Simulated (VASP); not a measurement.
# LiVO2 (R-3m) in VASP: a series of runs, part 2 of 2

VASP 6.6.1. The steps go on from the part before.

## Step 3: Single point, PBE+U, collinear spin, twin_end start

File INCAR:

```
PREC = Accurate
ENCUT = 520
EDIFF = 1E-6
ISMEAR = 0
SIGMA = 0.05
LREAL = False
LASPH = True
NELM = 150
ALGO = Fast
ISIF = 2
LWAVE = False
LCHARG = True
ISPIN = 2
MAGMOM = 0 1.7 0 0
LORBIT = 11
LMAXMIX = 4
LDAU = True
LDAUTYPE = 2
LDAUL = -1 2 -1
LDAUU = 0 7 0
LDAUJ = 0 0 0
LDAUPRINT = 1
GGA = PE
LELF = True
LVHAR = True
NBANDS = 26
```

File KPOINTS:

```
regular mesh
0
Gamma
  8 8 8
```

File POSCAR:

```
LiVO2
1.0
    1.4186515200      0.8190588400      4.9244706700
   -1.4186515200      0.8190588400      4.9244706700
    0.0000000000     -1.6381176700      4.9244706700
Li V O
1 1 2
Direct
    0.0000000000      0.0000000000      0.0000000000
    0.5000000000      0.5000000000      0.5000000000
    0.2418000000      0.2418000000      0.2418000000
    0.7582000000      0.7582000000      0.7582000000
```

Potentials or basis: VASP PAW PBE potentials, release 64 (Li_sv, V_sv, O).

Command:

```sh
$ cat potpaw_PBE.64/Li_sv/POTCAR potpaw_PBE.64/V_sv/POTCAR potpaw_PBE.64/O/POTCAR > POTCAR
$ mpirun -np 1 vasp_std > vasp.out
```

OUTCAR:

```text
PREC = Accurate
   ENCUT = 520
   EDIFF = 1E-6
   ISMEAR = 0
   LREAL = False
   LASPH = True
   NELM = 150
   ISIF = 2
   ISPIN = 2
   LORBIT = 11
   GGA = PE

 ion  position               nearest neighbor table
   1  0.000  0.000  0.000-   4 2.12   3 2.12   4 2.12   4 2.12   3 2.12   3 2.12
   2  0.500  0.500  0.500-   3 1.98   4 1.98   3 1.98   3 1.98   4 1.98   4 1.98
   3  0.242  0.242  0.242-   2 1.98   2 1.98   2 1.98   1 2.12   1 2.12   1 2.12
   4  0.758  0.758  0.758-   2 1.98   2 1.98   2 1.98   1 2.12   1 2.12   1 2.12

  LATTYP: Found a trigonal (rhomboedric) cell.
 ALAT       =     5.1897823556
 COS(alpha) =     0.8505543905

  Lattice vectors:

 A1 = (   1.4186515200,   0.8190588400,   4.9244706700)
 A2 = (  -1.4186515200,   0.8190588400,   4.9244706700)
 A3 = (   0.0000000000,  -1.6381176700,   4.9244706700)

Analysis of symmetry for initial positions (statically):
=====================================================================
 Subroutine PRICEL returns:
 Original cell was already a primitive cell.

 Routine SETGRP: Setting up the symmetry group for a
 trigonal (rhombohedral) supercell.

 Subroutine GETGRP returns: Found 12 space group operations
 (whereof 12 operations were pure point group operations)
 out of a pool of 12 trial point group operations.

The static configuration has the point symmetry D_3d.

Analysis of symmetry for dynamics (positions and initial velocities):
=====================================================================
 Subroutine PRICEL returns:
 Original cell was already a primitive cell.

 Routine SETGRP: Setting up the symmetry group for a
 trigonal (rhombohedral) supercell.

 Subroutine GETGRP returns: Found 12 space group operations
 (whereof 12 operations were pure point group operations)
 out of a pool of 12 trial point group operations.

The dynamic configuration has the point symmetry D_3d.

Analysis of structural, dynamic, and magnetic symmetry:
=====================================================================
 Subroutine PRICEL returns:
 Original cell was already a primitive cell.

 Routine SETGRP: Setting up the symmetry group for a
 trigonal (rhombohedral) supercell.

 Subroutine GETGRP returns: Found 12 space group operations
 (whereof 12 operations were pure point group operations)
 out of a pool of 12 trial point group operations.

The overall configuration has the point symmetry D_3d.

 Subroutine INISYM returns: Found 12 space group operations
 (whereof 12 operations are pure point group operations),
 and found     1 'primitive' translations

----------------------------------------------------------------------------------------

                                     Primitive cell

  volume of cell :      34.3322

  direct lattice vectors                    reciprocal lattice vectors
[... 130 lines left out ...]
  volume of cell :       34.33
 maximum number of plane-waves:       938
   NGX = 19   NGY = 19   NGZ = 19

atom =   2  type =  2  l = 2

 onsite density matrix

spin component  1

  0.6333  0.0000  0.0000 -0.3524  0.0000
  0.0000  0.5502 -0.0000  0.0000 -0.3524
  0.0000 -0.0000  0.0772  0.0000 -0.0000
 -0.3524  0.0000  0.0000  0.5502 -0.0000
  0.0000 -0.3524 -0.0000 -0.0000  0.6333

spin component  2

  0.1041  0.0000 -0.0000  0.0729  0.0000
  0.0000  0.1436 -0.0000  0.0000  0.0729
 -0.0000 -0.0000  0.0544  0.0000 -0.0000
  0.0729  0.0000  0.0000  0.1436 -0.0000
  0.0000  0.0729 -0.0000 -0.0000  0.1041

 occupancies and eigenvectors

  o =  0.0484  v =  0.0000  0.0000  0.0000  0.0000  0.0000 -0.7944  0.0000 -0.0000  0.6074 -0.0000      0.0000  0.0000  0.0000  0.0000  0.0000  0.0000  0.0000  0.0000  0.0000  0.0000
  o =  0.0484  v =  0.0000  0.0000  0.0000  0.0000  0.0000 -0.0000 -0.6074  0.0000  0.0000  0.7944      0.0000  0.0000  0.0000  0.0000  0.0000  0.0000  0.0000  0.0000  0.0000  0.0000
  o =  0.0544  v =  0.0000  0.0000  0.0000  0.0000  0.0000  0.0000 -0.0000 -1.0000 -0.0000  0.0000      0.0000  0.0000  0.0000  0.0000  0.0000  0.0000  0.0000  0.0000  0.0000  0.0000
  o =  0.0772  v =  0.0000 -0.0000 -1.0000  0.0000 -0.0000  0.0000  0.0000  0.0000  0.0000  0.0000      0.0000  0.0000  0.0000  0.0000  0.0000  0.0000  0.0000  0.0000  0.0000  0.0000
  o =  0.1993  v =  0.0000  0.0000  0.0000  0.0000  0.0000  0.0000  0.7944 -0.0000  0.0000  0.6074      0.0000  0.0000  0.0000  0.0000  0.0000  0.0000  0.0000  0.0000  0.0000  0.0000
  o =  0.1993  v =  0.0000  0.0000  0.0000  0.0000  0.0000 -0.6074  0.0000 -0.0000 -0.7944  0.0000      0.0000  0.0000  0.0000  0.0000  0.0000  0.0000  0.0000  0.0000  0.0000  0.0000
  o =  0.2368  v =  0.0000  0.7474 -0.0000  0.0000  0.6644  0.0000  0.0000  0.0000  0.0000  0.0000      0.0000  0.0000  0.0000  0.0000  0.0000  0.0000  0.0000  0.0000  0.0000  0.0000
  o =  0.2368  v = -0.6644  0.0000  0.0000 -0.7474  0.0000  0.0000  0.0000  0.0000  0.0000  0.0000      0.0000  0.0000  0.0000  0.0000  0.0000  0.0000  0.0000  0.0000  0.0000  0.0000
  o =  0.9466  v = -0.7474  0.0000 -0.0000  0.6644 -0.0000  0.0000  0.0000  0.0000  0.0000  0.0000      0.0000  0.0000  0.0000  0.0000  0.0000  0.0000  0.0000  0.0000  0.0000  0.0000
  o =  0.9466  v =  0.0000 -0.6644  0.0000  0.0000  0.7474  0.0000  0.0000  0.0000  0.0000  0.0000      0.0000  0.0000  0.0000  0.0000  0.0000  0.0000  0.0000  0.0000  0.0000  0.0000

 number of electron      27.9999998 magnetization       1.9999712

 Free energy of the ion-electron system (eV)
  ---------------------------------------------------
  ext. energy  EPLUGINS =         0.00000000
  ---------------------------------------------------
  free energy    TOTEN  =       -25.31629750 eV

  energy without entropy =      -25.31629750  energy(sigma->0) =      -25.31629750

 E-fermi :   6.0910     XC(G=0): -11.7115

 val. band max:        5.6992475855   @ k =  -0.2500   0.2500   0.0000
 cond. band min:       9.7131702584   @ k =   0.5000   0.5000  -0.0000
 fundamental gap:      4.0139226729
 Fermi energy:         6.0909929415

 spin component 1

 k-point     1 :       0.0000    0.0000    0.0000
  band No.  band energies     occupation
      1     -58.4927      1.00000
      2     -37.8969      1.00000
      3     -32.5844      1.00000
      4     -32.0424      1.00000
      5     -32.0424      1.00000
      6     -12.7374      1.00000
[... 1385 lines left out ...]
     25      24.3808      0.00000
     26      26.2458      0.00000

 [... further k-points ...]

------------------------ aborting loop because EDIFF is reached ----------------------------------------

  FORCE on cell =-STRESS in cart. coord.  units (eV):
  Direction    XX          YY          ZZ          XY          YZ          ZX
  --------------------------------------------------------------------------------------
  -------------------------------------------------------------------------------------
  Total        8.4457903      8.4457902      4.0400764      0.0000000      0.0000000     -0.0000000
  in kB      394.1388460    394.1388457    188.5378420      0.0000000      0.0000001     -0.0000000
  external PRESSURE =     325.6051779 kB  Pullay stress =       0.0000000 kB

 VOLUME and BASIS-vectors are now :
 -----------------------------------------------------------------------------
  energy-cutoff  :      520.00
  volume of cell :       34.33
      direct lattice vectors                 reciprocal lattice vectors
     1.418651520  0.819058840  4.924470670     0.352447372  0.203485585  0.067689170
    -1.418651520  0.819058840  4.924470670    -0.352447372  0.203485585  0.067689170
     0.000000000 -1.638117670  4.924470670     0.000000000 -0.406971170  0.067689170

 POSITION                                       TOTAL-FORCE (eV/Angst)
 -----------------------------------------------------------------------------------
      0.00000      0.00000      0.00000        -0.000000     -0.000000      0.000000
      0.00000      0.00000      7.38671         0.000000     -0.000000      0.000000
      0.00000      0.00000      3.57221        -0.000000      0.000000      1.892743
      0.00000      0.00000     11.20120        -0.000000     -0.000000     -1.892743
 -----------------------------------------------------------------------------------
    total drift:                               -0.000000      0.000000     -0.000000

  FREE ENERGIE OF THE ION-ELECTRON SYSTEM (eV)
  ---------------------------------------------------
  free  energy   TOTEN  =       -25.3162975037 eV

  energy  without entropy=      -25.3162975037  energy(sigma->0) =      -25.31629750

 total charge

# of ion       s       p       d       tot
------------------------------------------
    1        2.017   0.052   0.000   2.069
    2        2.270   6.316   2.962  11.548
    3        1.556   3.579   0.000   5.134
    4        1.556   3.579   0.000   5.134
--------------------------------------------------
tot          7.399  13.525   2.962  23.886

 magnetization (x)

# of ion       s       p       d       tot
------------------------------------------
    1        0.000  -0.001   0.000  -0.001
    2        0.018   0.016   1.888   1.921
    3       -0.001   0.006   0.000   0.005
    4       -0.001   0.006   0.000   0.005
--------------------------------------------------
tot          0.015   0.028   1.888   1.931
```

It took 7.2 min on 1 thread of Intel Xeon Platinum 8488C (Sapphire Rapids), shared host; peak memory 0.35 GiB.

What came out:

| Quantity | Value |
| --- | --- |
| Free energy | -25.3163 eV |
| Largest force | 1.893 eV/Å |
| Band gap on the k mesh | 4.01 eV, indirect (least direct gap 4.30 eV) |
| Net moment | 2.00 μB per cell |
| Site moments | Li -0.00; V +1.92; O +0.01 μB |
| Valence electrons inside the program's atomic spheres | Li 2.07; V 11.55; O 5.13 |

Forces on the atoms (eV/Å):
```
Li   0.000  0.000  0.000
V    0.000  0.000  0.000
O    0.000  0.000  1.893
O    0.000  0.000 -1.893
```

Eigenvalues of the final occupation matrices:
```csv
site,spin,trace,eigenvalues
site 2 d,1,2.44,0.08 0.24 0.24 0.95 0.95
site 2 d,2,0.55,0.05 0.05 0.05 0.20 0.20
```

Caveat: the cutoff is under 1.25 times the usual one of these potentials, so pressure, stress and relaxed cells hold a basis-set (Pulay) error; the pressure on the cell as given is tens of GPa; forces of over 1 eV/Å show positions far from the minimum, so gaps and moduli don't describe the material at rest.
